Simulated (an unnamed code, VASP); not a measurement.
# PrBi in two plane-wave programs, part 2 of 2

One calculation is typed for both programs; each brings its own data sets and cutoff. How far apart do they land? The cell is taken from a series of VASP runs on this material, whose earlier steps may have relaxed, scaled or displaced it; both programs get it as it stands.

VASP 6.6.1 and the unnamed code.

So far: The structure; VASP: relaxation of cell and atoms, LDA.

In doubt: a part-filled 4f shell, where there is one, can sit in one of many states, so energies may not be the lowest and differences between runs may mislead; derivatives with an open 4f shell can jump between states, which bears on forces and vibrations.

## (3) the unnamed code: relaxation of cell and atoms, LDA

Level of this step: the unnamed code beside VASP: Kohn-Sham DFT, plane waves, LDA (unnamed code).

The unnamed code runs on its default PAW (the set named soft_2) files.

The same cell, functional (in two slightly different forms), mesh and smearing now go to the unnamed code, which takes its cutoff from its data sets.

Input file input.yaml:

```yaml
crystal:
  lattice:
    - [0.0, 3.1691201449, 3.1691201449]
    - [3.1691201449, 0.0, 3.1691201449]
    - [3.1691201449, 3.1691201449, 0.0]
  atoms:
    - { symbol: Bi, position: [0.5, 0.5, 0.5] }
    - { symbol: Pr, position: [0.0, 0.0, 0.0], spin: 2.0 }
hamiltonian:
  xc: lda
  pseudopotentials: { kind: paw }
magnetization:
  spin_polarized: true
kpoints:
  mp_grid: { grid: [12, 12, 12] }
scf:
  occupations: { method: methfessel_paxton, width: 0.15 }
relax:
  f_tol: 0.01
  max_steps: 60
  cell: { stress_tol: 0.05 }
output:
  forces: true
  stress: true
  write_density: true
  write_potential: true
  elf: true
  volumetric_format: npy
```

Launch:

```
$ dft run input.yaml --threads 4 --pin off --max-ram 9216MiB --backend cpu --events-out ev --progress --plain --runs-dir out
```

Numbers of over 12 decimals in the logs are rounded to 6 here.

What it wrote:

```text
Warning: where an SCF of this run starts from atoms to list the orders of its open shells, Pr (site 1, from 0) starts with 2.02 μB on its 4f shell, in the place of the 2.00 μB that the deck gives it: an open f shell starts with all that it can hold by Hund's first rule. To start from spheres of the given moment, type scf.initial_density.shell_occupations: []
band count auto-derived: 23 (N_el = 28.0; filled up to band 14; 19 by the electrons, moments and atoms)
Engine: dft, aarch64-unknown-linux-gnu
Pseudopotentials: kind: paw
Pseudopotential: Bi, paw, valence charge 15, recommended cutoff 420 eV (normal), Bi.paw
Pseudopotential: Pr, paw, valence charge 13, recommended cutoff 420 eV (normal), Pr.paw
Functional definition: SPW92
  exchange = slater_x
  correlation = pw_c
Crystal: 2 atoms, lattice volume = 63.657 Å³
Basis set: ecut = 420 eV, 1243 PW (Γ)
Bands: 23, of which v1, the nominal top of the filled ones, is band 14 counted from 1 (13 counted from 0)
Symmetry: 48 space group operations
Space group: Fm-3m (ITA 225), of the structure as read, at distance tolerance 4.0e-5 Å
Magnetic group: BNS 225.116 (UNI 1618), of the structure as read, at distance tolerance 4.0e-5 Å
k-points: 72 of 1728
Non-local potential: Bi, projectors of the file, l = 0: 2, l = 1: 2, l = 2: 2, l = 3: 2
Non-local potential: Pr, projectors of the file, l = 0: 3, l = 1: 2, l = 2: 2, l = 3: 3
PAW form: soft (Blöchl's): semilocal exchange-correlation on the pseudo side does not see the compensation charge
PAW frozen core: Bi, regenerated for the run's functional, and the local potential with it (the file was generated under x = pbe(κ = 0.804, μ = 0.219515), c = pbe(β = 0.066725))
PAW frozen core: Pr, regenerated for the run's functional, and the local potential with it (the file was generated under x = pbe(κ = 0.804, μ = 0.219515), c = pbe(β = 0.066725))
PAW one-centre angular grid: Bi, 590 points (default); XC on 64 Gauss nodes
PAW one-centre angular grid: Pr, 590 points (default); XC on 64 Gauss nodes
Initial density: superposition of atomic densities (chi_scale 0.1, normalization cell, long waves kept (reshape's long-wave potential 0.00 eV rms))
Starting moments: Σ|m| = 2 μB on 1 of 2 sites
Initial wavefunctions: pseudopotential atomic-orbital guess
Functional: x = slater, c = lda
SCF iter   1: F=—  HF=-18839.788220 eV  |F-HF|=—  |Δ(HF+E_count)|=         —  Δρ=3.81e-2 (↑3.81e-2 ↓3.19e-2)  dr2=2.31e0  dr2_m=4.55e-1  M=2.057 μB ∫|m|=2.166 μB  β_m=0.30  ethr=3.10e-3  ⟨swp⟩=5.1  Hψ=13616  notcnv=0
Mixer restart at iter 1: flushing history
preconditioner: auto → Kerker (q_TF=auto, 2.379 Å⁻¹)  [metal: Δε(μ)=0.000 eV  Ē_g=14.810 eV  σ=0.150 eV  W_gap=0.00  n_scr=14 (ndim 8)  ℏωp=23.7 eV  f_vac=0.000  D(μ)=17.69/eV (n_scr^D=386)]
spin=Collinear: Kerker preconditioning applied to the charge; magnetization (m = ρ↑ − ρ↓) channel mixes plain (no charge-response kernel on spin).
SCF iter   2: F=—  HF=-18839.641144 eV  |F-HF|=—  |Δ(HF+E_count)|=   1.47e-1  Δρ=2.53e-2 (↑2.53e-2 ↓2.18e-2)  dr2=1.06e0  dr2_m=2.03e-1  M=2.031 μB ∫|m|=2.155 μB  β_m=0.57  ethr=3.10e-3  ⟨swp⟩=2.8  Hψ=6946  notcnv=0  defer=194
SCF iter   3: F=—  HF=-18839.537306 eV  |F-HF|=—  |Δ(HF+E_count)|=   1.04e-1  Δρ=4.75e-3 (↑4.75e-3 ↓3.49e-3)  dr2=5.45e-2  dr2_m=3.04e-3  M=2.012 μB ∫|m|=2.168 μB  β_m=0.67  ethr=3.10e-3  ⟨swp⟩=2.9  Hψ=7093  notcnv=0  defer=198
SCF iter   4: F=—  HF=-18839.526365 eV  |F-HF|=—  |Δ(HF+E_count)|=   1.09e-2  Δρ=1.40e-3 (↑1.38e-3 ↓1.40e-3)  dr2=4.25e-3  dr2_m=4.38e-4  M=2.010 μB ∫|m|=2.175 μB  β_m=0.83  ethr=1.95e-4  ⟨swp⟩=2.3  Hψ=6883  notcnv=0  defer=194
SCF iter   5: F=—  HF=-18839.525449 eV  |F-HF|=—  |Δ(HF+E_count)|=   9.16e-4  Δρ=8.84e-4 (↑8.84e-4 ↓3.52e-4)  dr2=6.77e-4  dr2_m=1.05e-4  M=2.008 μB ∫|m|=2.173 μB  β_m=0.92  ethr=1.52e-5  ⟨swp⟩=2.0  Hψ=4734  notcnv=0  defer=195
SCF iter   6: F=—  HF=-18839.525945 eV  |F-HF|=—  |Δ(HF+E_count)|=   4.96e-4  Δρ=4.50e-4 (↑4.50e-4 ↓1.19e-4)  dr2=1.64e-4  dr2_m=2.07e-5  M=2.006 μB ∫|m|=2.168 μB  β_m=0.96  ethr=2.42e-6  ⟨swp⟩=2.0  Hψ=5492  notcnv=0  defer=194
SCF iter   7: F=—  HF=-18839.434451 eV  |F-HF|=—  |Δ(HF+E_count)|=         —  Δρ=2.52e-3 (↑2.52e-3 ↓1.12e-4)  dr2=1.72e-3  dr2_m=9.66e-4  M=2.002 μB ∫|m|=2.165 μB  β_m=0.96  ethr=5.86e-7  ⟨swp⟩=2.0  Hψ=5657  notcnv=0  defer=194
Mixer restart at iter 7: flushing history
iteration 7: the input's own smearing fills from here on; a Gaussian of 0.15 eV has filled iterations ahead of it
SCF iter   8: F=—  HF=-18839.440299 eV  |F-HF|=—  |Δ(HF+E_count)|=   5.85e-3  S|Δr|=    0.00e0  Δρ=4.93e-3 (↑4.93e-3 ↓5.13e-4)  dr2=1.74e-2  dr2_m=2.93e-3  M=2.014 μB ∫|m|=2.195 μB  β_m=0.78  ethr=5.86e-7  ⟨swp⟩=3.0  Hψ=6757  notcnv=0  defer=194  recentre
SCF iter   9: F=—  HF=-18839.440040 eV  |F-HF|=—  |Δ(HF+E_count)|=   2.59e-4  S|Δr|=    0.00e0  Δρ=3.81e-3 (↑3.81e-3 ↓2.85e-4)  dr2=9.62e-3  dr2_m=1.87e-3  M=1.996 μB ∫|m|=2.153 μB  β_m=0.08  ethr=5.86e-7  ⟨swp⟩=3.2  Hψ=7505  notcnv=0  defer=189
SCF iter  10: F=—  HF=-18839.440630 eV  |F-HF|=—  |Δ(HF+E_count)|=   5.90e-4  S|Δr|=    0.00e0  Δρ=1.71e-3 (↑1.71e-3 ↓6.95e-5)  dr2=2.72e-4  dr2_m=4.17e-4  M=2.002 μB ∫|m|=2.170 μB  β_m=0.16  ethr=5.86e-7  ⟨swp⟩=2.0  Hψ=6158  notcnv=0  defer=189
SCF iter  11: F=—  HF=-18839.444716 eV  |F-HF|=—  |Δ(HF+E_count)|=   4.09e-3  S|Δr|=    0.00e0  Δρ=9.72e-4 (↑9.72e-4 ↓7.61e-5)  dr2=2.19e-4  dr2_m=1.28e-4  M=2.001 μB ∫|m|=2.167 μB  β_m=0.79  ethr=5.86e-7  ⟨swp⟩=2.0  Hψ=5499  notcnv=0  defer=189
SCF iter  12: F=—  HF=-18839.443508 eV  |F-HF|=—  |Δ(HF+E_count)|=   1.21e-3  S|Δr|=    0.00e0  Δρ=1.30e-3 (↑1.30e-3 ↓6.62e-5)  dr2=3.08e-4  dr2_m=2.50e-4  M=1.999 μB ∫|m|=2.163 μB  β_m=0.90  ethr=5.86e-7  ⟨swp⟩=2.0  Hψ=5813  notcnv=0  defer=189
SCF iter  13: F=—  HF=-18839.445153 eV  |F-HF|=—  |Δ(HF+E_count)|=   1.64e-3  S|Δr|=    0.00e0  Δρ=2.27e-4 (↑2.27e-4 ↓3.10e-5)  dr2=2.53e-5  dr2_m=7.34e-6  M=2.000 μB ∫|m|=2.164 μB  β_m=0.95  ethr=5.86e-7  ⟨swp⟩=2.0  Hψ=5468  notcnv=0  defer=188
SCF iter  14: F=—  HF=-18839.445099 eV  |F-HF|=—  |Δ(HF+E_count)|=   5.42e-5  S|Δr|=    0.00e0  Δρ=2.51e-4 (↑2.51e-4 ↓1.91e-5)  dr2=8.43e-6  dr2_m=8.83e-6  M=1.999 μB ∫|m|=2.163 μB  β_m=0.97  ethr=9.04e-8  ⟨swp⟩=1.0  Hψ=3311  notcnv=0  defer=188
SCF iter  15: F=—  HF=-18839.445147 eV  |F-HF|=—  |Δ(HF+E_count)|=   4.86e-5  S|Δr|=    0.00e0  Δρ=1.19e-4 (↑1.19e-4 ↓6.58e-6)  dr2=1.53e-6  dr2_m=2.01e-6  M=1.999 μB ∫|m|=2.163 μB  β_m=0.99  ethr=3.01e-8  ⟨swp⟩=2.1  Hψ=4994  notcnv=0  defer=188
SCF iter  16: F=—  HF=-18839.445164 eV  |F-HF|=—  |Δ(HF+E_count)|=   1.66e-5  S|Δr|=    0.00e0  Δρ=2.21e-5 (↑2.21e-5 ↓1.53e-6)  dr2=5.92e-8  dr2_m=7.09e-8  M=1.999 μB ∫|m|=2.163 μB  β_m=0.91  ethr=3.57e-10  ⟨swp⟩=7.0  Hψ=21097  notcnv=0
SCF iter  17: F=-18839.445165 eV  HF=-18839.445165 eV  |F-HF|=3.27e-10  |Δ(HF+E_count)|=   4.94e-7  S|Δr|=    0.00e0  Δρ=1.21e-6 (↑1.21e-6 ↓3.45e-7)  dr2=8.63e-10  dr2_m=1.83e-10  M=1.999 μB ∫|m|=2.163 μB  ethr=2.11e-10  ⟨swp⟩=7.8  Hψ=17859  notcnv=0
SCF 1 converged in 17 iterations: F = -18839.445165 eV  dr2 = 8.63e-10
  greatest PAW one-centre occupation: 0.988 electrons in one spin orbital (limit 2), on the Pr atom at site 1 (counted from 0), in its partial waves of l = 0
relax step   1: F+E_penalty+E_count = -18839.44516456 eV  Δ(F+E_penalty+E_count) = +0.000e0 eV  max|allowed force component| = 3.517e-29 eV/Å  Δτ_max = 0.0000 Å  P = +0.219 GPa  Ω = 63.657 Å³  (17 SCF iters, dr2 threshold 1.00e-7 eV, accepted)
[...]
relax step   2: F+E_penalty+E_count = -18839.44516533 eV  Δ(F+E_penalty+E_count) = -7.664e-7 eV  max|allowed force component| = 2.048e-28 eV/Å  Δτ_max = 0.0000 Å  P = -0.114 GPa  Ω = 64.066 Å³  energy of the carried Pulay correction = -1.309e-4 eV  (5 SCF iters, dr2 threshold 1.20e-7 eV, accepted)
[...]
relax step   3: F+E_penalty+E_count = -18839.44526064 eV  Δ(F+E_penalty+E_count) = -9.532e-5 eV  max|allowed force component| = 4.641e-29 eV/Å  Δτ_max = 0.0000 Å  P = -0.000 GPa  Ω = 63.925 Å³  energy of the carried Pulay correction = -8.590e-5 eV  (5 SCF iters, dr2 threshold 3.25e-8 eV, accepted)
[...]
relax step   4: F+E_penalty+E_count = -18839.44533949 eV  Δ(F+E_penalty+E_count) = -7.885e-5 eV  max|allowed force component| = 5.972e-29 eV/Å  Δτ_max = 0.0000 Å  P = +0.001 GPa  Ω = 63.925 Å³  stress off target by 5.20e-4 GPa  SCF on the basis re-selected at this cell (its energy is not comparable with the rows above)  (7 SCF iters)
basis re-selected at this cell: Δ(F+E_penalty+E_count) = -7.885e-5 eV, ΔP = +0.001 GPa vs the last step (what re-selecting the basis moved, of the pressure what is left beyond the Pulay correction that the steps carried, after the strain that the cell walked since its last selection, with what the two solves' SCF thresholds leave and, on support functions, any second-order correction that the steps lacked; it is no m [...]
SCF converged after 7 iterations
Stability not checked: this state was not tested for a lower state beside it, because cold or Methfessel-Paxton smearing, or corrected tetrahedra, fill the levels in a way that the test cannot read (fill_not_monotonic; see scf.lower_state_search)
Magnetization: 1.9999 μB (15.0000 up, 13.0000 down)
Absolute magnetization: 2.1666 μB (∫|ρ↑−ρ↓|, with the PAW one-centre terms)
Spin contamination: 0.0381 ħ² per cell (⟨S²⟩ above its minimum at these occupations)
Per-site moments (μB) at R_I (Å): [(-0.067854, 1.309095), (2.009610, 1.309095)]
Free energy (F): -18839.445339 eV
Harris-Foulkes:  -18839.445339 eV  (|F-HF|=3.64e-12)
Internal energy: -18839.424129 eV  (E = F + TS)
E sigma→0 (E₀):  -18839.440037 eV
Entropy (-TS):   -0.021210 eV (-10.605 meV/atom)
Fermi energy:    11.389504 eV
--- Per-component energies (eV) ---
  E_band       = -104.893053
  E_kinetic    = 650.104927
  E_local      = -2098.019097  (includes V_loc(G=0)·N_el)
  E_nonlocal   = 629.323017
  E_hartree    = 699.423178
  E_xc         = -372.583726
  E_vxc        = -390.073357  (∫ρ·V_xc dr)
  E_paw        = -15817.027432  (= ΣΔE_a)
  E_vpaw       = -295.074383  (= ΣTr[D̂ρ^β])
  E_aug_tail   = -0.000546  (compensation charges beyond the density's cutoff)
  E_ewald      = -2531.210059
  E_core_change = 0.565608  (= ΣΔE_core)
  E_smearing   = -0.021210  (= −TS)
  E_closure    = 0.000000  (closes the sum)
  Σ components = -18839.445339   (vs F -18839.445339, Δ=0.00e0)
--- Forces (eV/Å), atoms counted from 1 ---
  atom   1  Bi     0.00000000    -0.00000000     0.00000000
  atom   2  Pr    -0.00000000     0.00000000    -0.00000000
  max |Σ_I F_I| component: 1.16e-28 eV/Å
--- Stress (GPa, compression-positive) ---
        0.000520      -0.000000       0.000000
       -0.000000       0.000520       0.000000
       -0.000000       0.000000       0.000520
  P = ⅓ Tr σ = 0.0005 GPa (0.005 kbar)
--- Band table (eV; the first three rows and the last of 144) ---
  k-point 0 ↑: bands = [... 10 lower, 10.9095, 10.9095, 10.9095, 11.4198, 11.4198, 11.4198, 11.5363, 12.6115, ... 5 higher]
  k-point 1 ↑: bands = [... 10 lower, 10.7104, 10.8436, 10.8436, 11.4068, 11.4068, 11.4202, 11.5294, 12.2240, ... 5 higher]
  k-point 2 ↑: bands = [... 10 lower, 10.0579, 10.6260, 10.6260, 11.3772, 11.3772, 11.4215, 11.5069, 11.8339, ... 5 higher]
  k-point 71 ↓: bands = [... 10 lower, 9.5085, 9.8407, 9.8407, 12.4816, 12.4816, 12.6316, 12.7031, 12.7905, ... 5 higher]
--- Relaxed structure (3 steps of the walk, 3 accepted, 1 SCFs on fresh bases) ---
  F+E_penalty+E_count = -18839.44533949 eV   max|allowed force component| = 5.972e-29 eV/Å   (the final SCF, on the basis selected at the relaxed cell)
  cell:  # Å, volume = 63.9251 Å³
    - [0, 3.173563, 3.173563]
    - [3.173563, 0, 3.173563]
    - [3.173563, 3.173563, 0]
  atoms:
    - { symbol: Bi, position: [0.5, 0.5, 0.5] }
    - { symbol: Pr, position: [0, 0, 0] }
```

Wall time 12 s (4 threads of Arm Neoverse V2, shared host); peak memory 0.52 GiB; 42 s of CPU time.

## (4) Side by side

Known differences besides the potentials themselves: the two LDA forms differ slightly; both relaxations stop at a tolerance, which leaves soft axes loose, and VASP keeps its plane-wave basis; the cutoff is 420 eV in the unnamed code and 450 eV in VASP; the unnamed code makes its cores anew for this functional, VASP keeps those of its PBE data sets; VASP's log shows a relativistic correction to its local exchange, the unnamed code's none; the unnamed code adds a Pulay correction to the stress that steers its cell, VASP none; site moments are counted in spheres of each program's own size. Total energies have different zeros and are not compared.

The two programs side by side:

| quantity | unnamed code | VASP | difference |
| --- | --- | --- | --- |
| volume (Å³) | 63.93 | 64.03 | -0.17 % |
| edge a after relaxation, in the typed setting (Å) | 4.488 | 4.491 | -0.06 % |
| total moment (μB) | 2.00 | 2.00 | 0.00 |
| moment on Pr2 (μB) | 2.01 | 1.92 | +0.09 |
| moment on Bi1 (μB) | -0.07 | -0.07 | 0.00 |

The walks stopped with 0.00 GPa left in the unnamed code and -0.03 GPa in VASP; each walk ends within a tolerance, so the volume difference is uncertain by about these residues over the bulk modulus, most in soft cells.

## (5) What came out

```yaml
difference_in_volume_relaxation_of_cell_and_atoms_lda: -0.17 %
```

In words: The difference in volume is -0.17 % (relaxation of cell and atoms, LDA), within the 1.2 % picked in this series as the mark of a large difference, as far as the stopping tolerances let one tell. Such differences can come from data sets, numerical settings and the points named under the comparisons, not from the functional's error against experiment.

[Lines on the potential files, build, host, timing and source positions are cut from VASP's logs without a mark.]

[Logs are printed without paths, hosts, clocks, repeated set-up lines and the standing remarks that a program may print on its own settings, such as how far it seeks lower states.]

[Hosts, paths, dates, database ids (printed as entryN), source tags and the programs' standing remarks are cut or masked in the printed files.]
